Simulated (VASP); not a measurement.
# ScAu3 (Fm-3m) in VASP: a series of runs

The runs below take ScAu3 through single point, with r2SCAN+D4.

Everything below comes from runs of VASP 6.6.1. Logs are shortened: lines on timing, memory, paths and dates and some standing lists are left out, and cuts for length are marked.

### 1 The crystal as given

Symmetry: Fm-3m, No. 225, cubic system. The conventional cell has a = 6.629 Å, b = 6.629 Å, c = 6.629 Å, α = 90.00°, β = 90.00°, γ = 90.00°. Sc (site symmetry m-3m) has 8 Au at 2.87 Å as nearest neighbours. Au (site symmetry -43m) has 4 Sc at 2.87 Å and 4 Au at 2.87 Å as nearest neighbours. Around Au (site symmetry m-3m) lie 8 Au at 2.87 Å.

The cell comes from a database or a generator and needn't be the stable form of this composition.

### 2 Single point, r2SCAN+D4

Contents of POSCAR:

```
ScAu3
1.0
    0.0000000000      3.3144900000      3.3144900000
    3.3144900000      0.0000000000      3.3144900000
    3.3144900000      3.3144900000      0.0000000000
Sc Au
1 3
Direct
    0.0000000000      0.0000000000      0.0000000000
    0.2500000000      0.2500000000      0.2500000000
    0.7500000000      0.7500000000      0.7500000000
    0.5000000000      0.5000000000      0.5000000000
```

Contents of INCAR.step1:

```
PREC     = Accurate       # precision mode
ENCUT    = 520            # plane-wave cutoff, eV
ISMEAR   = -1             # smearing method
SIGMA    = 0.05           # smearing width, eV
LREAL    = False          # projectors in reciprocal space
LASPH    = True           # aspherical terms in the spheres
NELM     = 80             # most SCF steps
NBANDS   = 30             # bands
GGA      = PE             # functional
ALGO     = Normal         # electronic algorithm
EDIFF    = 1E-4           # SCF threshold, eV
LWAVE    = True           # write WAVECAR
LCHARG   = False          # write CHGCAR
```

Contents of INCAR.step2:

```
PREC     = Accurate       # precision mode
ENCUT    = 520            # plane-wave cutoff, eV
EDIFF    = 1E-7           # SCF threshold, eV
ISMEAR   = -1             # smearing method
SIGMA    = 0.05           # smearing width, eV
LREAL    = False          # projectors in reciprocal space
LASPH    = True           # aspherical terms in the spheres
NELM     = 80             # most SCF steps
ALGO     = Normal         # electronic algorithm
ISIF     = 2              # what is computed and relaxed
LWAVE    = False          # write WAVECAR
LCHARG   = False          # write CHGCAR
METAGGA  = R2SCAN         # meta-GGA
LMIXTAU  = True         
IVDW     = 13             # dispersion correction
VDW_S6   = 1.0          
VDW_S8   = 0.6018749    
VDW_A1   = 0.51559235   
VDW_A2   = 5.77342911   
NBANDS   = 30             # bands
ISTART   = 1
```

Contents of KPOINTS:

```
regular mesh
0
Gamma
  4 4 4
```

Potentials or basis: VASP PAW PBE potentials, release 64 (Sc_sv, Au).

On the command line:

```bash
cat potpaw_PBE.64/Sc_sv/POTCAR potpaw_PBE.64/Au/POTCAR > POTCAR
cp INCAR.step1 INCAR
mpirun -np 1 vasp_std > vasp.out
cp INCAR.step2 INCAR
mpirun -np 1 vasp_std > vasp.out
```

OUTCAR:

```text
PREC = Accurate
   ENCUT = 520
   EDIFF = 1E-7
   ISMEAR = -1
   LREAL = False
   LASPH = True
   NELM = 80
   ISIF = 2
   METAGGA = R2SCAN
   IVDW = 13
   ISTART = 1

 ion  position               nearest neighbor table
   1  0.000  0.000  0.000-   3 2.87   3 2.87   3 2.87   2 2.87   3 2.87   2 2.87   2 2.87   2 2.87
                             4 3.31   4 3.31   4 3.31   4 3.31   4 3.31   4 3.31
   2  0.250  0.250  0.250-   1 2.87   1 2.87   1 2.87   1 2.87   4 2.87   4 2.87   4 2.87   4 2.87
                             3 3.31   3 3.31   3 3.31   3 3.31   3 3.31   3 3.31
   3  0.750  0.750  0.750-   4 2.87   4 2.87   4 2.87   1 2.87   4 2.87   1 2.87   1 2.87   1 2.87
                             2 3.31   2 3.31   2 3.31   2 3.31   2 3.31   2 3.31
   4  0.500  0.500  0.500-   2 2.87   2 2.87   2 2.87   2 2.87   3 2.87   3 2.87   3 2.87   3 2.87
                             1 3.31   1 3.31   1 3.31   1 3.31   1 3.31   1 3.31

  LATTYP: Found a face centered cubic cell.
 ALAT       =     6.6289800000

  Lattice vectors:

 A1 = (   0.0000000000,   3.3144900000,   3.3144900000)
 A2 = (   3.3144900000,   0.0000000000,   3.3144900000)
 A3 = (   3.3144900000,   3.3144900000,   0.0000000000)

Analysis of symmetry for initial positions (statically):
=====================================================================
 Subroutine PRICEL returns:
 Original cell was already a primitive cell.

 Routine SETGRP: Setting up the symmetry group for a
 face centered cubic supercell.

 Subroutine GETGRP returns: Found 48 space group operations
 (whereof 48 operations were pure point group operations)
 out of a pool of 48 trial point group operations.

The static configuration has the point symmetry O_h .

Analysis of symmetry for dynamics (positions and initial velocities):
=====================================================================
 Subroutine PRICEL returns:
 Original cell was already a primitive cell.

 Routine SETGRP: Setting up the symmetry group for a
 face centered cubic supercell.

 Subroutine GETGRP returns: Found 48 space group operations
 (whereof 48 operations were pure point group operations)
 out of a pool of 48 trial point group operations.

The dynamic configuration has the point symmetry O_h .

 Subroutine INISYM returns: Found 48 space group operations
 (whereof 48 operations are pure point group operations),
 and found     1 'primitive' translations

----------------------------------------------------------------------------------------

                                     Primitive cell

  volume of cell :      72.8249

  direct lattice vectors                    reciprocal lattice vectors
     0.000000000  3.314490000  3.314490000    -0.150852771  0.150852771  0.150852771
     3.314490000  0.000000000  3.314490000     0.150852771 -0.150852771  0.150852771
     3.314490000  3.314490000  0.000000000     0.150852771  0.150852771 -0.150852771

  length of vectors
     4.687396710  4.687396710  4.687396710     0.261284663  0.261284663  0.261284663

  position of ions in fractional coordinates (direct lattice)
     0.000000000  0.000000000  0.000000000
     0.250000000  0.250000000  0.250000000
     0.750000000  0.750000000  0.750000000
     0.500000000  0.500000000  0.500000000

  ion indices of the primitive-cell ions
   primitive index   ion index
                 1           1
                 2           2
                 3           3
                 4           4

----------------------------------------------------------------------------------------

 KPOINTS: regular mesh

Automatic generation of k-mesh.
 Grid dimensions read from file:
 generate k-points for:    4    4    4

 Generating k-lattice:

  Cartesian coordinates                     Fractional coordinates (reciprocal lattice)
    -0.037713193  0.037713193  0.037713193     0.250000000  0.000000000  0.000000000
     0.037713193 -0.037713193  0.037713193     0.000000000  0.250000000  0.000000000
     0.037713193  0.037713193 -0.037713193     0.000000000  0.000000000  0.250000000

  Length of vectors
     0.065321166  0.065321166  0.065321166

  Shift w.r.t. Gamma in fractional coordinates (k-lattice)
     0.000000000  0.000000000  0.000000000

 Subroutine IBZKPT returns following result:
 ===========================================

 Found      8 irreducible k-points:

 Following reciprocal coordinates:
            Coordinates               Weight
  0.000000  0.000000  0.000000      1.000000
  0.250000  0.000000  0.000000      8.000000
  0.500000  0.000000  0.000000      4.000000
  0.250000  0.250000  0.000000      6.000000
  0.500000  0.250000  0.000000     24.000000
 -0.250000  0.250000  0.000000     12.000000
  0.500000  0.500000  0.000000      3.000000
 -0.250000  0.500000  0.250000      6.000000
   k-points           NKPTS =      8   k-points in BZ     NKDIM =      8   number of bands    NBANDS=     30
   number of dos      NEDOS =    301   number of ions     NIONS =      4
   total plane-waves  NPLWV =  46656
   dimension x,y,z NGX =    36 NGY =   36 NGZ =   36
   dimension x,y,z NGXF=    72 NGYF=   72 NGZF=   72
   ions per type =               1   3
   NGX,Y,Z   is equivalent  to a cutoff of  12.77, 12.77, 12.77 a.u.
   NGXF,Y,Z  is equivalent  to a cutoff of  25.54, 25.54, 25.54 a.u.
 SYSTEM =  unknown system
   PREC   = accura    normal or accurate (medium, high low for compatibility)
   ISTART =      1    job   : 0-new  1-cont  2-samecut
   ICHARG =      0    charge: 1-file 2-atom 10-const
   ISPIN  =      1    spin polarized calculation?
   LNONCOLLINEAR =      F non collinear calculations
   LSORBIT =      F    spin-orbit coupling
   LASPH  =      T    aspherical Exc in radial PAW
   ENCUT  =  520.0 eV  38.22 Ry    6.18 a.u.   8.72  8.72  8.72*2*pi/ulx,y,z
   NELM   =     80;   NELMIN=  2; NELMDL=  0     # of ELM steps
   EDIFF  = 0.1E-06   stopping-criterion for ELM
   LREAL  =      F    real-space projection
   EDIFFG = 0.1E-05   stopping-criterion for IOM
   NSW    =      0    number of steps for IOM
   IBRION =     -1    ionic relax: 0-MD 1-quasi-New 2-CG
   NFREE  =      0    steps in history (QN), initial steepest desc. (CG)
   ISIF   =      2    stress and relaxation
   ISYM   =      2    0-nonsym 1-usesym 2-fastsym
   POTIM  = 0.5000    time-step for ionic-motion
   TEBEG  =    0.0;   TEEND  =   0.0 temperature during run
   PSTRESS=    0.0 pullay stress
   NELECT =      44.0000    total number of electrons
   NUPDOWN=      -1.0000    fix difference up-down
   EMIN   =  10.00;   EMAX   =-10.00  energy-range for DOS
   EFERMI =   0.00;   METHOD = LEGACY
   ISMEAR =    -1;   SIGMA  =   0.05  broadening in eV -4-tet -1-fermi 0-gaus
   EFERMI_NEDOS =   21; number of points for ismear=-14 and -15
   IALGO  =     38    algorithm
   IMIX   =      4    mixing-type and parameters
     AMIX     =   0.40;   BMIX     =  1.00
     AMIX_MAG =   1.60;   BMIX_MAG =  1.00
  volume/ion in A,a.u.               =      18.21       122.86
  Fermi-wavevector in a.u.,A,eV,Ry     =   1.383988  2.615358 26.060912  1.915423
  Thomas-Fermi vector in A             =   2.508534
   LORBIT       =      0    0 simple, 1 ext, 2 COOP (PROOUT), +10 PAW based schemes
   METAGGA = R2SCAN    functional components
   LHFCALC =     F    Hartree Fock is set to
   AEXX    =    0.0000 exact exchange contribution
   IVDW    =    13    specifies the selected vdW correction
   LEPSILON=     F    determine dielectric tensor
   LRPA    =     F    only Hartree local field effects (RPA)
 non-spin polarized calculation
  energy-cutoff  :      520.00
  volume of cell :       72.82
 maximum number of plane-waves:      1964
 NGX is ok and might be reduce to    36
   NGX = 17   NGY = 17   NGZ = 17

 number of electron      43.9999999 magnetization

 Free energy of the ion-electron system (eV)
  ---------------------------------------------------
  ext. energy  EPLUGINS =         0.00000000
  ---------------------------------------------------
  free energy    TOTEN  =      -165.65667960 eV

  energy without entropy =     -165.62412014  energy(sigma->0) =     -165.64039987

 E-fermi :   8.2317     XC(G=0): -12.9244

 val. band max:        8.1489528073   @ k =   0.2500   0.2500   0.0000
 cond. band min:       8.2400186541   @ k =   0.2500   0.2500   0.0000
 fundamental gap:      0.0910658468
 Fermi energy:         8.2316626634

 k-point     1 :       0.0000    0.0000    0.0000
  band No.  band energies     occupation
      1     -44.1952      2.00000
      2     -21.8473      2.00000
      3     -21.8473      2.00000
      4     -21.8472      2.00000
      5      -1.1879      2.00000
      6       1.4968      2.00000
[... 22 lines left out ...]
     29      14.2962      0.00000
     30      14.2962      0.00000

 k-point     2 :       0.2500    0.0000    0.0000
  band No.  band energies     occupation
      1     -44.1949      2.00000
      2     -21.8512      2.00000
      3     -21.8475      2.00000
      4     -21.8474      2.00000
      5      -0.4002      2.00000
      6       1.8527      2.00000
[... 22 lines left out ...]
     29      14.4753      0.00000
     30      14.4753      0.00000

 k-point     3 :       0.5000    0.0000    0.0000
  band No.  band energies     occupation
      1     -44.1946      2.00000
      2     -21.8551      2.00000
      3     -21.8476      2.00000
      4     -21.8476      2.00000
      5       1.0218      2.00000
      6       2.1717      2.00000
[... 22 lines left out ...]
     29      14.1538      0.00000
     30      14.6127      0.00000

 k-point     4 :       0.2500    0.2500    0.0000
  band No.  band energies     occupation
      1     -44.1948      2.00000
      2     -21.8523      2.00000
      3     -21.8474      2.00000
      4     -21.8474      2.00000
      5      -0.1458      2.00000
      6       1.8215      2.00000
[... 22 lines left out ...]
     29      12.3830      0.00000
     30      13.9105      0.00000

 k-point     5 :       0.5000    0.2500    0.0000
  band No.  band energies     occupation
      1     -44.1945      2.00000
      2     -21.8539      2.00000
      3     -21.8492      2.00000
      4     -21.8476      2.00000
      5       1.0589      2.00000
      6       1.5292      2.00000
[... 22 lines left out ...]
     29      13.0176      0.00000
     30      15.6939      0.00000

 k-point     6 :      -0.2500    0.2500    0.0000
  band No.  band energies     occupation
      1     -44.1946      2.00000
      2     -21.8526      2.00000
      3     -21.8496      2.00000
      4     -21.8476      2.00000
      5       0.5858      2.00000
      6       1.8292      2.00000
[... 22 lines left out ...]
     29      12.6970      0.00000
     30      14.5769      0.00000

 k-point     7 :       0.5000    0.5000    0.0000
  band No.  band energies     occupation
      1     -44.1945      2.00000
      2     -21.8562      2.00000
      3     -21.8475      2.00000
      4     -21.8475      2.00000
      5       1.1753      2.00000
      6       1.1893      2.00000
[... 22 lines left out ...]
     29      13.2529      0.00000
     30      13.6746      0.00000

 k-point     8 :      -0.2500    0.5000    0.2500
  band No.  band energies     occupation
      1     -44.1945      2.00000
      2     -21.8519      2.00000
      3     -21.8518      2.00000
      4     -21.8480      2.00000
      5       1.4628      2.00000
      6       1.4628      2.00000
[... 22 lines left out ...]
     29      15.5703      0.00000
     30      15.6619      0.00000

------------------------ aborting loop because EDIFF is reached ----------------------------------------

  DFT-D4 for vdW energy calculation

  Edisp (eV):   -0.77221

  FORCE on cell =-STRESS in cart. coord.  units (eV):
  Direction    XX          YY          ZZ          XY          YZ          ZX
  --------------------------------------------------------------------------------------
  -------------------------------------------------------------------------------------
  Total      -0.36781    -0.36781    -0.36781    -0.00000     0.00000    -0.00000
  in kB      -8.09195    -8.09195    -8.09195    -0.00000     0.00000    -0.00000
  external pressure =       -8.09 kB  Pullay stress =        0.00 kB

 VOLUME and BASIS-vectors are now :
 -----------------------------------------------------------------------------
  energy-cutoff  :      520.00
  volume of cell :       72.82
      direct lattice vectors                 reciprocal lattice vectors
     0.000000000  3.314490000  3.314490000    -0.150852771  0.150852771  0.150852771
     3.314490000  0.000000000  3.314490000     0.150852771 -0.150852771  0.150852771
     3.314490000  3.314490000  0.000000000     0.150852771  0.150852771 -0.150852771

 POSITION                                       TOTAL-FORCE (eV/Angst)
 -----------------------------------------------------------------------------------
      0.00000      0.00000      0.00000         0.000000      0.000000      0.000000
      1.65725      1.65725      1.65725        -0.000000     -0.000000     -0.000000
      4.97174      4.97174      4.97174         0.000000      0.000000      0.000000
      3.31449      3.31449      3.31449         0.000000      0.000000      0.000000
 -----------------------------------------------------------------------------------
    total drift:                                0.000000      0.000000      0.000000

  FREE ENERGIE OF THE ION-ELECTRON SYSTEM (eV)
  ---------------------------------------------------
  free  energy   TOTEN  =      -166.4288889932 eV

  energy  without entropy=     -166.3963295327  energy(sigma->0) =     -166.41260926
```

Run time: 97 s. Hardware: 1 thread of Intel Xeon Platinum 8488C (Sapphire Rapids), shared host; peak memory 0.23 GiB.

What came out:

```yaml
Free_energy: -166.4289 eV
Pressure: -0.8 GPa
Band_gap_on_the_k_mesh: none (metal or under the smearing width)
Dispersion_energy_per_atom: -0.193 eV
```

Levels at points of the mesh, in eV from the Fermi level:
```tsv
k point	band 19	band 20	band 21	band 22	band 23	band 24
(0.00, 0.00, 0.00)	-3.45	-3.45	0.97	0.97	0.97	2.02
(0.50, 0.00, 0.00)	-3.18	-3.18	-2.48	0.50	0.50	1.89
(0.50, 0.50, 0.00)	-3.28	-2.66	-2.63	-0.47	-0.47	-0.47
```

Caveat: the k mesh is coarse (spacing up to 0.41 Å⁻¹), so the values aren't converged; the PAW data sets were made with another functional, which shifts forces and pressure a little; pairwise dispersion overbinds metals, which lowers pressure and volume. The run has no spin-orbit coupling, so splittings on Au are missing.

(Continued in part 2 of 2.)
